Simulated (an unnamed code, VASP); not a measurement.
# Cross-check of Sn8Te7Se (SnTe0.9Se0.1, rock salt) between VASP and the unnamed code, part 2 of 2

One calculation is typed for both programs; each brings its own data sets. How far apart do they land? The cell is invented: As first built, before any earlier steps moved the atoms or strained the cell (in the runner's words): 1x2x2 conventional cells of the SnTe type (32 atoms: 2 Se, 16 Sn, 14 Te); Te/Se share their sites, the best of 600 random draws by like-pair counts in two shells; start lattice by linear mixing of the end members' cells; atoms moved at random by 0.02 A. It may not be a known or stable phase. Of the first pair: The structure shown is the start of the unnamed-code relaxation below; VASP solves that cell, so the two are compared at the walk's first step.

VASP 6.6.1 and the unnamed code.

So far: Set-up; the unnamed code: relaxation, PBE.

### Step 3. VASP: single point, PBE, start cell, pair 1

Level of this step: PBE; plane waves and PAW (Se, Sn_d, Te); invented cell (VASP).

The same cell, functional, mesh and smearing now go to VASP, with its own data sets.

Lines of VASP's logs that name or quote its potential files are left out.

Input file INCAR:

```
SYSTEM = Sn8Te7Se
PREC = Accurate
ENCUT = 400
EDIFF = 1E-06
NELM = 120
ISMEAR = 1
SIGMA = 0.15
LREAL = Auto
ALGO = Normal
GGA = PE
NBANDS = 188
LORBIT = 11
LWAVE = .FALSE.
LCHARG = .FALSE.
ISIF = 2
ISYM = 0
LASPH = .TRUE.
GGA_COMPAT = .FALSE.
EFERMI = MIDGAP
KPAR = 4
```

Input file POSCAR:

```
Sn8Te7Se
1.0
    6.4208300000     -0.0487800000      0.0535400000
   -0.0975500000     12.8007700000     -0.0865300000
    0.1070900000     -0.0865300000     12.8189100000
Se Sn Te
2 16 14
Direct
    0.4741441418      0.0062526772      0.4912785383
    0.9813887633      0.7569279633      0.4921832997
    0.0087651979      0.9962505004      0.0028423842
    0.0061865895      0.2477519870      0.2544137333
    0.5007552736      0.9983520671      0.2663625041
    0.5076661690      0.2464389200      0.0028195777
    0.0301531262      0.9872263736      0.5014084895
    0.0092092840      0.2460015521      0.7541899779
    0.5100765268      0.9959165574      0.7548510101
    0.5019529349      0.2342085918      0.5023119368
    0.0088331060      0.4969390902      0.0043004604
    0.0035157483      0.7477390439      0.2676993306
    0.5081058729      0.4977072456      0.2548315434
    0.5096274919      0.7469637351      0.0040603543
    0.0106917171      0.4975672936      0.5041366281
    0.0112293775      0.7459384984      0.7551067008
    0.5099932576      0.4958103112      0.7543775116
    0.5376534850      0.7486610878      0.5028505291
    0.4910484097      0.0037614061      0.9938235577
    0.4895624924      0.2547026567      0.2451088466
    0.9870665543      0.0044480206      0.2460300715
    0.9908957216      0.2538882407      0.9953667194
    0.4915555171      0.2525638325      0.7446371389
    0.9952232214      0.0024930909      0.7450189974
    0.9883237481      0.2545073736      0.4955497519
    0.4915270307      0.5038715660      0.9958088207
    0.4885081421      0.7550061773      0.2476712886
    0.9908267232      0.5046621348      0.2465201450
    0.9916696767      0.7536662975      0.9942827237
    0.4952425648      0.5062882631      0.4960323332
    0.4968483163      0.7527310537      0.7465714760
    0.9934561567      0.5026288082      0.7462727196
```

Input file KPOINTS:

```
Points of the shifted mesh
16
Reciprocal
 0.1250000000  0.2500000000  0.2500000000 1
 0.1250000000  0.2500000000  0.7500000000 1
 0.1250000000  0.7500000000  0.2500000000 1
 0.1250000000  0.7500000000  0.7500000000 1
 0.3750000000  0.2500000000  0.2500000000 1
 0.3750000000  0.2500000000  0.7500000000 1
 0.3750000000  0.7500000000  0.2500000000 1
 0.3750000000  0.7500000000  0.7500000000 1
 0.6250000000  0.2500000000  0.2500000000 1
 0.6250000000  0.2500000000  0.7500000000 1
 0.6250000000  0.7500000000  0.2500000000 1
 0.6250000000  0.7500000000  0.7500000000 1
 0.8750000000  0.2500000000  0.2500000000 1
 0.8750000000  0.2500000000  0.7500000000 1
 0.8750000000  0.7500000000  0.2500000000 1
 0.8750000000  0.7500000000  0.7500000000 1
```

The projector-augmented-wave data sets are Se, Sn_d and Te (PBE family, release 64).

The run is started by

```bash
$ mpirun -np 4 vasp_std
```

Numbers of over 12 decimals in the logs are rounded to 6 here.

The program printed:

```text
[banner, memory and clock lines left out]
running    4 mpi-ranks, on    1 nodes
[...]
LDA part: xc-table for (Slater+PW92), standard interpolation
 POSCAR, INCAR and KPOINTS ok, starting setup
[...]
entering main loop
       N       E                     dE             d eps       ncg     rms          rms(c)
DAV:   1     0.352541121310E+04    0.35254E+04   -0.11637E+05  6064   0.171E+03
DAV:   2     0.563707562763E+03   -0.29617E+04   -0.29043E+04  6016   0.489E+02
DAV:   3    -0.532102767573E+02   -0.61692E+03   -0.58347E+03  6724   0.203E+02
DAV:   4    -0.119965283303E+03   -0.66755E+02   -0.64386E+02  6936   0.619E+01
[...]
DAV:  15    -0.122289751963E+03    0.72206E-05   -0.31462E-05  6048   0.148E-02    0.172E-02
DAV:  16    -0.122289752735E+03   -0.77117E-06   -0.16790E-05  5872   0.840E-03    0.154E-02
DAV:  17    -0.122289753255E+03   -0.52000E-06   -0.17607E-06  4584   0.286E-03
   1 F= -.12228975E+03 E0= -.12229438E+03  d E =0.138736E-01
```

Hardware: 4 MPI ranks of Intel Xeon Platinum 8488C (Sapphire Rapids), shared host.

From OUTCAR (step 3):

```text
  Total       -0.2521822     -0.2184206     -0.1545564     -0.0858008     -0.0175515      0.0209312
  in kB       -0.3835495     -0.3322009     -0.2350683     -0.1304964     -0.0266944      0.0318347
  external PRESSURE =      -0.3169396 kB  Pullay stress =       0.0000000 kB

 POSITION                                       TOTAL-FORCE (eV/Angst)
 -----------------------------------------------------------------------------------
      3.09640      0.01440      6.32250        -0.002616     -0.017138      0.006403
      6.28020      9.59880      6.29630         0.015479     -0.001022      0.013150
     -0.04060     12.75210     -0.04930        -0.002451      0.001863     -0.001705
      0.04280      3.14910      3.24020        -0.000647      0.005412     -0.000507
      3.14640     12.73220      3.35490         0.000593      0.001704     -0.005888
      3.23590      3.12960      0.04200        -0.000607      0.000631     -0.001781
      0.15100     12.59240      6.34370         0.001531      0.007020      0.001197
      0.11590      3.08330      9.64710        -0.000973      0.001384      0.000753
      3.25880     12.65830      9.61750        -0.000443      0.002214      0.000692
      3.25390      2.93010      6.44570        -0.002063      0.006520     -0.001420
      0.00870      6.36040      0.01260        -0.000120      0.002156     -0.001226
     -0.02170      9.54830      3.36710        -0.001662      0.001233     -0.009429
      3.24120      6.32420      3.25080         0.000399     -0.001705      0.002073
      3.19980      9.53650      0.01470        -0.000737     -0.001777     -0.001147
[...]
-----------------------------------------------------------------------------------
    total drift:                               -0.042675      0.016372     -0.031355

  FREE ENERGIE OF THE ION-ELECTRON SYSTEM (eV)
  ---------------------------------------------------
  free  energy   TOTEN  =      -122.2897532545 eV

  energy  without entropy=     -122.3036268100  energy(sigma->0) =     -122.29437777

[... 3 further parts left out ...]
[key lines of the parts left out:]
E-fermi :   5.7844
```

Methfessel-Paxton smearing is not meant for a cell with a gap.

### Step 4. Differences

Known differences besides the potentials themselves: the data sets hold 480 valence electrons in the unnamed code (on its default PAW (the set named soft_2) files) and 320 in VASP; the cutoff is 300 eV in the unnamed code and 400 eV in VASP (PREC = Accurate, projectors in real space); the unnamed code's log warns that its cutoff lies below the recommended one. Total energies have different zeros and are not compared.

The largest component of a force difference here is 10 meV/Å.

### Step 5. The unnamed code: relaxation, PBE

This run makes the geometry at which the two programs are then compared.

The structure compared here is the end of the unnamed-code relaxation.

This is the run of step 2 again, met here at its other cell.

### Step 6. VASP: single point, PBE, relaxed cell, pair 2

The same cell, functional, mesh and smearing now go to VASP, with its own data sets.

Changes to INCAR since step 3:

```diff
@@ -2,3 +2,3 @@
 PREC = Accurate
-ENCUT = 400
+ENCUT = 500
 EDIFF = 1E-06
```

Input file POSCAR:

```
Sn8Te7Se
1.0
    6.4208300000     -0.0487800000      0.0535400000
   -0.0975500000     12.8007700000     -0.0865300000
    0.1070900000     -0.0865300000     12.8189100000
Se Sn Te
2 16 14
Direct
    0.4741500000      0.0062500000      0.4912800000
    0.9813900000      0.7569300000      0.4921800000
    0.0087700000      0.9962500000      0.0028400000
    0.0061900000      0.2477500000      0.2544100000
    0.5007600000      0.9983500000      0.2663600000
    0.5076600000      0.2464400000      0.0028200000
    0.0301500000      0.9872300000      0.5014100000
    0.0092100000      0.2460000000      0.7541900000
    0.5100700000      0.9959200000      0.7548500000
    0.5019500000      0.2342100000      0.5023100000
    0.0088300000      0.4969400000      0.0043000000
    0.0035200000      0.7477400000      0.2677000000
    0.5081100000      0.4977100000      0.2548300000
    0.5096300000      0.7469600000      0.0040600000
    0.0106900000      0.4975700000      0.5041400000
    0.0112300000      0.7459400000      0.7551100000
    0.5099900000      0.4958100000      0.7543800000
    0.5376600000      0.7486600000      0.5028500000
    0.4910500000      0.0037600000      0.9938200000
    0.4895600000      0.2547000000      0.2451100000
    0.9870700000      0.0044500000      0.2460300000
    0.9909000000      0.2538900000      0.9953700000
    0.4915600000      0.2525600000      0.7446400000
    0.9952300000      0.0024900000      0.7450200000
    0.9883300000      0.2545100000      0.4955500000
    0.4915200000      0.5038700000      0.9958100000
    0.4885100000      0.7550100000      0.2476700000
    0.9908200000      0.5046600000      0.2465200000
    0.9916700000      0.7536700000      0.9942800000
    0.4952400000      0.5062900000      0.4960300000
    0.4968500000      0.7527300000      0.7465700000
    0.9934500000      0.5026300000      0.7462700000
```

KPOINTS is that of step 3.

The run is started by

```bash
$ mpirun -np 4 vasp_std
```

The program printed:

```text
[... set-up lines as in an earlier step ...]
 entering main loop
       N       E                     dE             d eps       ncg     rms          rms(c)
DAV:   1     0.393551567733E+04    0.39355E+04   -0.12964E+05  6016   0.196E+03
DAV:   2     0.671376915013E+03   -0.32641E+04   -0.32042E+04  6016   0.566E+02
DAV:   3    -0.380623330842E+02   -0.70944E+03   -0.67249E+03  6688   0.222E+02
DAV:   4    -0.119179188844E+03   -0.81117E+02   -0.78032E+02  7000   0.678E+01
[...]
DAV:  15    -0.122306383328E+03    0.18607E-05   -0.88363E-06  5984   0.107E-02    0.759E-03
DAV:  16    -0.122306384646E+03   -0.13173E-05   -0.78024E-06  5560   0.466E-03    0.582E-03
DAV:  17    -0.122306385239E+03   -0.59364E-06   -0.91228E-07  3816   0.257E-03
   1 F= -.12230639E+03 E0= -.12231101E+03  d E =0.138754E-01
```

OUTCAR, selected parts (step 6):

```text
  Total       -0.2330891     -0.1903783     -0.1111322     -0.1059226     -0.0540458      0.0162044
  in kB       -0.3545104     -0.2895506     -0.1690235     -0.1611001     -0.0821995      0.0246457
  external PRESSURE =      -0.2710282 kB  Pullay stress =       0.0000000 kB

 POSITION                                       TOTAL-FORCE (eV/Angst)
 -----------------------------------------------------------------------------------
      3.09644      0.01437      6.32252         0.000704     -0.012727      0.010701
      6.28021      9.59883      6.29626         0.014392      0.006884      0.004960
     -0.04057     12.75209     -0.04933        -0.005981      0.001806     -0.000774
      0.04282      3.14907      3.24015         0.002075     -0.000764     -0.002101
      3.14643     12.73217      3.35487        -0.000019      0.005056     -0.009919
      3.23586      3.12961      0.04200        -0.003347     -0.000569      0.000792
      0.15098     12.59245      6.34372        -0.003331      0.005302      0.002219
      0.11590      3.08328      9.64710        -0.005663     -0.000051     -0.000815
      3.25876     12.65834      9.61749        -0.004939      0.002257     -0.002265
      3.25388      2.93012      6.44567         0.000859      0.015113      0.003641
      0.00868      6.36041      0.01259        -0.002987      0.000598     -0.004723
     -0.02167      9.54831      3.36711        -0.000393      0.001134     -0.012175
      3.24123      6.32424      3.25078        -0.002076     -0.007065     -0.003978
      3.19982      9.53645      0.01470        -0.007959     -0.005054     -0.001011
[...]
-----------------------------------------------------------------------------------
    total drift:                               -0.017250     -0.017258      0.002342

  FREE ENERGIE OF THE ION-ELECTRON SYSTEM (eV)
  ---------------------------------------------------
  free  energy   TOTEN  =      -122.3063852394 eV

  energy  without entropy=     -122.3202606146  energy(sigma->0) =     -122.31101036

[... 1 part as in an earlier step ...]

[... 2 further parts left out ...]
[key lines of the parts left out:]
E-fermi :   5.7842
```

The run ends at a pressure of -0.03 GPa, with forces up to 0.017 eV/Å.

### Step 7. Side by side

What differs besides the data sets and the points named for the pairs above, as far as they apply: the data sets hold 480 valence electrons in the unnamed code (on its default PAW (the set named soft_2) files) and 320 in VASP; the cutoff is 300 eV in the unnamed code and 500 eV in VASP (PREC = Accurate, projectors in real space); the unnamed code's pressure holds a Pulay correction, VASP's none. Total energies have different zeros and are not compared.

Both answers:

| quantity | unnamed code | VASP | difference |
| --- | --- | --- | --- |
| pressure (GPa) | 0.00 | -0.03 | +0.03 |
| gap on the k mesh (eV) | 0.867 | 0.864 | +0.003 |

The largest component of a force difference here is 13 meV/Å. A gap on the mesh is an upper bound, since the band edges may lie between its points.

### Step 8. Outcome

| Quantity | Value |
| --- | --- |
| r.m.s. force difference (single point, PBE, start cell, pair 1) | 3.3 meV/Å |
| difference in gap on the k mesh (single point, PBE, relaxed cell, pair 2) | 0.0033 eV |

The r.m.s. force difference is 3.3 meV/Å (single point, PBE, start cell, pair 1), within the 12 meV/Å picked in this series as the mark of a large difference. The data sets hold unlike numbers of valence electrons (480 in the unnamed code and 320 in VASP), so part of the differences may come from the potentials. Such differences can come from data sets, numerical settings and the points named under the comparisons, not from the functional's error against experiment.

[Lines on the potential files, build, host, timing and source positions are cut from VASP's logs without a mark.]

[Logs are printed without paths, hosts, clocks, repeated set-up lines and the standing remarks that a program may print on its own settings, such as how far it seeks lower states.]

[Hosts, paths, dates, database ids (printed as entryN), source tags and the programs' standing remarks are cut or masked in the printed files.]

[VASP runs that did not converge can be left out without a line of their own.]
